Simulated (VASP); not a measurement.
# Cr2B (I4/mcm) in VASP: single point with PBEsol

Aim: the single point of Cr2B with PBEsol.

All numbers are computed with VASP 6.6.1; they aren't measurements. Logs are shortened: lines on timing, memory, paths and dates and some standing lists are left out, and cuts for length are marked.

## (1) The cell of the first run

The structure is tetragonal, space group I4/mcm (No. 140). Conventional cell: a = 5.085 Å, b = 5.085 Å, c = 4.234 Å, α = 90.00°, β = 90.00°, γ = 90.00°. Cr (site symmetry m2m) has 4 B at 2.17 Å and 11 Cr at 2.38 to 2.70 Å within 2.9 Å. B (site symmetry 422) has 2 B at 2.12 Å and 8 Cr at 2.17 Å within 2.8 Å.

## (2) Single point, PBEsol

POSCAR reads:

```
Cr2B
1.0
   -2.5427024097      2.5427024097      2.1170972606
    2.5427024097     -2.5427024097      2.1170972606
    2.5427024097      2.5427024097     -2.1170972606
Cr B
4 2
Direct
    0.6653880393      0.1653880393      0.8307760786
    0.1653880393      0.3346119607      0.5000000000
    0.3346119607      0.8346119607      0.1692239214
    0.8346119607      0.6653880393      0.5000000000
    0.2500000000      0.2500000000      0.0000000000
    0.7500000000      0.7500000000      0.0000000000
```

INCAR.step1 reads:

```
SYSTEM = Cr2B
ALGO = Fast
EDIFF = 1E-6
ENCUT = 520
GGA = PS
ISIF = 2
ISMEAR = 0
LASPH = .TRUE.
LCHARG = .TRUE.
LMAXMIX = 4
LREAL = .FALSE.
LWAVE = .FALSE.
NBANDS = 36
NELM = 100
PREC = Accurate
SIGMA = 0.1
```

KPOINTS.step1 reads:

```
k-points
0
G
  12 12 12
  0 0 0
```

INCAR.step2 reads:

```
SYSTEM = Cr2B
ALGO = Fast
EDIFF = 1E-6
ENCUT = 520
GGA = PS
ICHARG = 11
ISIF = 2
ISMEAR = -5
LASPH = .TRUE.
LCHARG = .FALSE.
LMAXMIX = 4
LORBIT = 11
LREAL = .FALSE.
LWAVE = .FALSE.
NEDOS = 1001
NELM = 100
PREC = Accurate
SIGMA = 0.1
```

KPOINTS.step2 reads:

```
k-points
0
G
  18 18 18
  0 0 0
```

Potentials or basis: VASP PAW PBE potentials, release 64 (Cr_pv, B).

On the command line:

```sh
cat potpaw_PBE.64/Cr_pv/POTCAR potpaw_PBE.64/B/POTCAR > POTCAR
cp INCAR.step1 INCAR
cp KPOINTS.step1 KPOINTS
mpirun -np 1 vasp_std > vasp.out
cp INCAR.step2 INCAR
cp KPOINTS.step2 KPOINTS
mpirun -np 1 vasp_std > vasp.out
```

OUTCAR:

```text
SYSTEM = Cr2B
   EDIFF = 1E-6
   ENCUT = 520
   GGA = PS
   ICHARG = 11
   ISIF = 2
   ISMEAR = -5
   LASPH = .TRUE.
   LORBIT = 11
   LREAL = .FALSE.
   NELM = 100
   PREC = Accurate

 ion  position               nearest neighbor table
   1  0.665  0.165  0.831-   5 2.17   6 2.17   5 2.17   6 2.17   3 2.38   3 2.44   3 2.44   2 2.68
                             4 2.68   4 2.68   2 2.68   2 2.70   4 2.70   4 2.70   2 2.70
   2  0.165  0.335  0.500-   6 2.17   5 2.17   5 2.17   6 2.17   4 2.38   4 2.44   4 2.44   3 2.68
                             1 2.68   3 2.68   1 2.68   1 2.70   3 2.70   3 2.70   1 2.70
   3  0.335  0.835  0.169-   5 2.17   6 2.17   5 2.17   6 2.17   1 2.38   1 2.44   1 2.44   4 2.68
                             2 2.68   4 2.68   2 2.68   4 2.70   2 2.70   4 2.70   2 2.70
   4  0.835  0.665  0.500-   5 2.17   6 2.17   6 2.17   5 2.17   2 2.38   2 2.44   2 2.44   3 2.68
                             1 2.68   3 2.68   1 2.68   1 2.70   3 2.70   1 2.70   3 2.70
   5  0.250  0.250  0.000-   6 2.12   6 2.12   1 2.17   3 2.17   2 2.17   2 2.17   4 2.17   4 2.17
                             1 2.17   3 2.17
   6  0.750  0.750  0.000-   5 2.12   5 2.12   1 2.17   3 2.17   2 2.17   4 2.17   2 2.17   4 2.17
                             3 2.17   1 2.17

  LATTYP: Found a body centered tetragonal cell.
 ALAT       =     5.0854048194
 C/A-ratio  =     0.8326170033

  Lattice vectors:

 A1 = (  -2.5427024097,   2.5427024097,   2.1170972606)
 A2 = (   2.5427024097,  -2.5427024097,   2.1170972606)
 A3 = (   2.5427024097,   2.5427024097,  -2.1170972606)

Analysis of symmetry for initial positions (statically):
=====================================================================
 Subroutine PRICEL returns:
 Original cell was already a primitive cell.

 Routine SETGRP: Setting up the symmetry group for a
 body centered tetragonal supercell.

 Subroutine GETGRP returns: Found 16 space group operations
 (whereof  8 operations were pure point group operations)
 out of a pool of 16 trial point group operations.

The static configuration has the point symmetry C_4h.
 The point group associated with its full space group is D_4h.

Analysis of symmetry for dynamics (positions and initial velocities):
=====================================================================
 Subroutine PRICEL returns:
 Original cell was already a primitive cell.

 Routine SETGRP: Setting up the symmetry group for a
 body centered tetragonal supercell.

 Subroutine GETGRP returns: Found 16 space group operations
 (whereof  8 operations were pure point group operations)
 out of a pool of 16 trial point group operations.

The dynamic configuration has the point symmetry C_4h.
 The point group associated with its full space group is D_4h.

 Subroutine INISYM returns: Found 16 space group operations
 (whereof  8 operations are pure point group operations),
 and found     1 'primitive' translations

----------------------------------------------------------------------------------------

                                     Primitive cell

  volume of cell :      54.7510

  direct lattice vectors                    reciprocal lattice vectors
    -2.542702410  2.542702410  2.117097261     0.000000000  0.196641179  0.236172428
     2.542702410 -2.542702410  2.117097261     0.196641179  0.000000000  0.236172428
     2.542702410  2.542702410 -2.117097261     0.196641179  0.196641179  0.000000000

  length of vectors
     4.172861356  4.172861356  4.172861356     0.307319327  0.307319327  0.278092622

  position of ions in fractional coordinates (direct lattice)
     0.665388039  0.165388039  0.830776079
     0.165388039  0.334611961  0.500000000
     0.334611961  0.834611961  0.169223921
     0.834611961  0.665388039  0.500000000
     0.250000000  0.250000000  0.000000000
     0.750000000  0.750000000  0.000000000

  ion indices of the primitive-cell ions
   primitive index   ion index
                 1           1
                 2           2
                 3           3
                 4           4
                 5           5
                 6           6

----------------------------------------------------------------------------------------

 KPOINTS: k-points

Automatic generation of k-mesh.
 Grid dimensions read from file:
 generate k-points for:   18   18   18

 Generating k-lattice:

  Cartesian coordinates                     Fractional coordinates (reciprocal lattice)
     0.000000000  0.010924510  0.013120690     0.055555556  0.000000000  0.000000000
     0.010924510  0.000000000  0.013120690     0.000000000  0.055555556  0.000000000
     0.010924510  0.010924510  0.000000000     0.000000000  0.000000000  0.055555556

  Length of vectors
     0.017073296  0.017073296  0.015449590

  Shift w.r.t. Gamma in fractional coordinates (k-lattice)
     0.000000000  0.000000000  0.000000000

 TETIRR: Found  14167 inequivalent tetrahedra from    34992

 Subroutine IBZKPT returns following result:
 ===========================================

 Found    480 irreducible k-points:

 Following reciprocal coordinates:
            Coordinates               Weight
  0.000000  0.000000  0.000000      1.000000
  0.055556  0.000000  0.000000      8.000000
  0.111111  0.000000  0.000000      8.000000
  0.166667 -0.000000  0.000000      8.000000
  0.222222  0.000000  0.000000      8.000000
  0.277778 -0.000000  0.000000      8.000000
[... 16 lines left out ...]
 -0.277778  0.055556 -0.000000     16.000000
 -0.222222  0.055556 -0.000000     16.000000
 [... further k-points ...]
   k-points           NKPTS =    480   k-points in BZ     NKDIM =    480   number of bands    NBANDS=     32
   number of dos      NEDOS =   1001   number of ions     NIONS =      6
   total plane-waves  NPLWV =  32768
   dimension x,y,z NGX =    32 NGY =   32 NGZ =   32
   dimension x,y,z NGXF=    64 NGYF=   64 NGZF=   64
   ions per type =               4   2
   NGX,Y,Z   is equivalent  to a cutoff of  12.75, 12.75, 12.75 a.u.
   NGXF,Y,Z  is equivalent  to a cutoff of  25.50, 25.50, 25.50 a.u.
 SYSTEM =  Cr2B
   PREC   = accura    normal or accurate (medium, high low for compatibility)
   ISTART =      0    job   : 0-new  1-cont  2-samecut
   ICHARG =     11    charge: 1-file 2-atom 10-const
   ISPIN  =      1    spin polarized calculation?
   LNONCOLLINEAR =      F non collinear calculations
   LSORBIT =      F    spin-orbit coupling
   LASPH  =      T    aspherical Exc in radial PAW
   ENCUT  =  520.0 eV  38.22 Ry    6.18 a.u.   7.76  7.76  7.76*2*pi/ulx,y,z
   NELM   =    100;   NELMIN=  2; NELMDL=  0     # of ELM steps
   EDIFF  = 0.1E-05   stopping-criterion for ELM
   LREAL  =      F    real-space projection
   EDIFFG = 0.1E-04   stopping-criterion for IOM
   NSW    =      0    number of steps for IOM
   IBRION =     -1    ionic relax: 0-MD 1-quasi-New 2-CG
   NFREE  =      0    steps in history (QN), initial steepest desc. (CG)
   ISIF   =      2    stress and relaxation
   ISYM   =      2    0-nonsym 1-usesym 2-fastsym
   POTIM  = 0.5000    time-step for ionic-motion
   TEBEG  =    0.0;   TEEND  =   0.0 temperature during run
   PSTRESS=    0.0 pullay stress
   NELECT =      54.0000    total number of electrons
   NUPDOWN=      -1.0000    fix difference up-down
   EMIN   =  10.00;   EMAX   =-10.00  energy-range for DOS
   EFERMI =   0.00;   METHOD = LEGACY
   ISMEAR =    -5;   SIGMA  =   0.10  broadening in eV -4-tet -1-fermi 0-gaus
   EFERMI_NEDOS =   21; number of points for ismear=-14 and -15
   IALGO  =     68    algorithm
   IMIX   =      4    mixing-type and parameters
     AMIX     =   0.40;   BMIX     =  1.00
     AMIX_MAG =   1.60;   BMIX_MAG =  1.00
  volume/ion in A,a.u.               =       9.13        61.58
  Fermi-wavevector in a.u.,A,eV,Ry     =   1.629579  3.079458 36.130655  2.655528
  Thomas-Fermi vector in A             =   2.722022
   LORBIT       =     11    0 simple, 1 ext, 2 COOP (PROOUT), +10 PAW based schemes
   GGA     = PS    functional components
   LHFCALC =     F    Hartree Fock is set to
   AEXX    =    0.0000 exact exchange contribution
   IVDW    =     0    specifies the selected vdW correction
   LEPSILON=     F    determine dielectric tensor
   LRPA    =     F    only Hartree local field effects (RPA)
 non-spin polarized calculation
 RMM-DIIS sequential band-by-band and
 Fermi weights with tetrahedron method with Bloechl corrections
  energy-cutoff  :      520.00
  volume of cell :       54.75
 maximum number of plane-waves:      1499

 number of electron      54.0000010 magnetization

 Free energy of the ion-electron system (eV)
  ---------------------------------------------------
  ext. energy  EPLUGINS =         0.00000000
  ---------------------------------------------------
  free energy    TOTEN  =       -57.56910978 eV

  energy without entropy =      -57.56910978  energy(sigma->0) =      -57.56910978

 E-fermi :  11.0282     XC(G=0): -13.9933

 val. band max:       11.0455368162   @ k =  -0.1667  -0.4444   0.1111
 cond. band min:      10.9621643780   @ k =  -0.1667  -0.4444   0.1667
 fundamental gap:     -0.0833724382
 Fermi energy:        11.0282067493

 k-point     1 :       0.0000    0.0000    0.0000
  band No.  band energies     occupation
      1     -32.1138      2.00000
      2     -32.0813      2.00000
      3     -32.0813      2.00000
      4     -32.0637      2.00000
      5     -32.0637      2.00000
      6     -31.9770      2.00000
[... 24 lines left out ...]
     31      12.3653      0.00000
     32      12.3654      0.00000

 k-point     2 :       0.0556    0.0000    0.0000
  band No.  band energies     occupation
      1     -32.1216      2.00000
      2     -32.0989      2.00000
      3     -32.0974      2.00000
      4     -32.0459      2.00000
      5     -32.0416      2.00000
      6     -31.9720      2.00000
[... 24 lines left out ...]
     31      12.3519      0.00000
     32      12.3628      0.00000

 k-point     3 :       0.1111    0.0000    0.0000
  band No.  band energies     occupation
      1     -32.1403      2.00000
      2     -32.1232      2.00000
      3     -32.1135      2.00000
      4     -32.0194      2.00000
      5     -32.0103      2.00000
      6     -31.9596      2.00000
[... 24 lines left out ...]
     31      12.3167      0.00000
     32      12.3604      0.00000

 k-point     4 :       0.1667   -0.0000    0.0000
  band No.  band energies     occupation
      1     -32.1613      2.00000
      2     -32.1472      2.00000
      3     -32.1252      2.00000
      4     -31.9886      2.00000
      5     -31.9817      2.00000
      6     -31.9531      2.00000
[... 24 lines left out ...]
     31      12.2753      0.00000
     32      12.3699      0.00000

 k-point     5 :       0.2222    0.0000    0.0000
  band No.  band energies     occupation
      1     -32.1812      2.00000
      2     -32.1695      2.00000
      3     -32.1295      2.00000
      4     -31.9692      2.00000
      5     -31.9574      2.00000
      6     -31.9313      2.00000
[... 584 lines left out ...]
     31      12.3368      0.00000
     32      12.5008      0.00000

 k-point    22 :      -0.3333    0.0556    0.0000
  band No.  band energies     occupation
      1     -32.2022      2.00000
      2     -32.1886      2.00000
      3     -32.1219      2.00000
      4     -31.9569      2.00000
      5     -31.9529      2.00000
      6     -31.8981      2.00000
[... 24 lines left out ...]
     31      12.2819      0.00000
     32      12.5427      0.00000

 k-point    23 :      -0.2778    0.0556   -0.0000
  band No.  band energies     occupation
      1     -32.1841      2.00000
      2     -32.1724      2.00000
      3     -32.1299      2.00000
      4     -31.9642      2.00000
      5     -31.9599      2.00000
      6     -31.9282      2.00000
[... 24 lines left out ...]
     31      12.2830      0.00000
     32      12.5222      0.00000

 k-point    24 :      -0.2222    0.0556   -0.0000
  band No.  band energies     occupation
      1     -32.1649      2.00000
      2     -32.1519      2.00000
      3     -32.1268      2.00000
      4     -31.9902      2.00000
      5     -31.9784      2.00000
      6     -31.9435      2.00000
[... 24 lines left out ...]
     31      12.3052      0.00000
     32      12.4870      0.00000

 [... further k-points ...]

------------------------ aborting loop because EDIFF is reached ----------------------------------------

  FORCE on cell =-STRESS in cart. coord.  units (eV):
  Direction    XX          YY          ZZ          XY          YZ          ZX
  --------------------------------------------------------------------------------------
  -------------------------------------------------------------------------------------
  Total       -0.2697470     -0.2697470     -0.0893451      0.0000000      0.0000000      0.0000000
  in kB       -7.8936035     -7.8936035     -2.6145043      0.0000000      0.0000000      0.0000000
  external PRESSURE =      -6.1339038 kB  Pullay stress =       0.0000000 kB

 VOLUME and BASIS-vectors are now :
 -----------------------------------------------------------------------------
  energy-cutoff  :      520.00
  volume of cell :       54.75
      direct lattice vectors                 reciprocal lattice vectors
    -2.542702410  2.542702410  2.117097261     0.000000000  0.196641179  0.236172428
     2.542702410 -2.542702410  2.117097261     0.196641179  0.000000000  0.236172428
     2.542702410  2.542702410 -2.117097261     0.196641179  0.196641179  0.000000000

 POSITION                                       TOTAL-FORCE (eV/Angst)
 -----------------------------------------------------------------------------------
      0.84107      3.38377     -0.00000        -0.019241     -0.019241      0.000000
      1.70164      0.84107      0.00000         0.019241     -0.019241     -0.000000
      1.70164     -0.84107      2.11710         0.019241      0.019241     -0.000000
      0.84107      1.70164      2.11710        -0.019241      0.019241     -0.000000
      0.00000      0.00000      1.05855         0.000000     -0.000000     -0.000000
      0.00000      0.00000      3.17565         0.000000     -0.000000     -0.000000
 -----------------------------------------------------------------------------------
    total drift:                               -0.000000     -0.000000     -0.000000

  FREE ENERGIE OF THE ION-ELECTRON SYSTEM (eV)
  ---------------------------------------------------
  free  energy   TOTEN  =       -57.5691097834 eV

  energy  without entropy=      -57.5691097834  energy(sigma->0) =      -57.56910978

 total charge

# of ion       s       p       d       tot
------------------------------------------
    1        0.406   6.481   4.307  11.193
    2        0.406   6.481   4.307  11.193
    3        0.406   6.481   4.307  11.193
    4        0.406   6.481   4.307  11.193
    5        0.707   1.210   0.000   1.917
    6        0.707   1.210   0.000   1.917
--------------------------------------------------
tot          3.038  28.343  17.226  48.607
```

Run time: 7.2 min. Hardware: 1 thread of Intel Xeon 6975P-C (Granite Rapids), shared host; peak memory 0.75 GiB.

Results:

```yaml
Valence_electrons_inside_the_program's_atomic_spheres: Cr 11.19; B 1.92
```

Caveat: the PAW data sets were made with another functional, which shifts forces and pressure a little; the run has no spin polarisation; tetrahedron occupations give inexact forces and stress in metals.
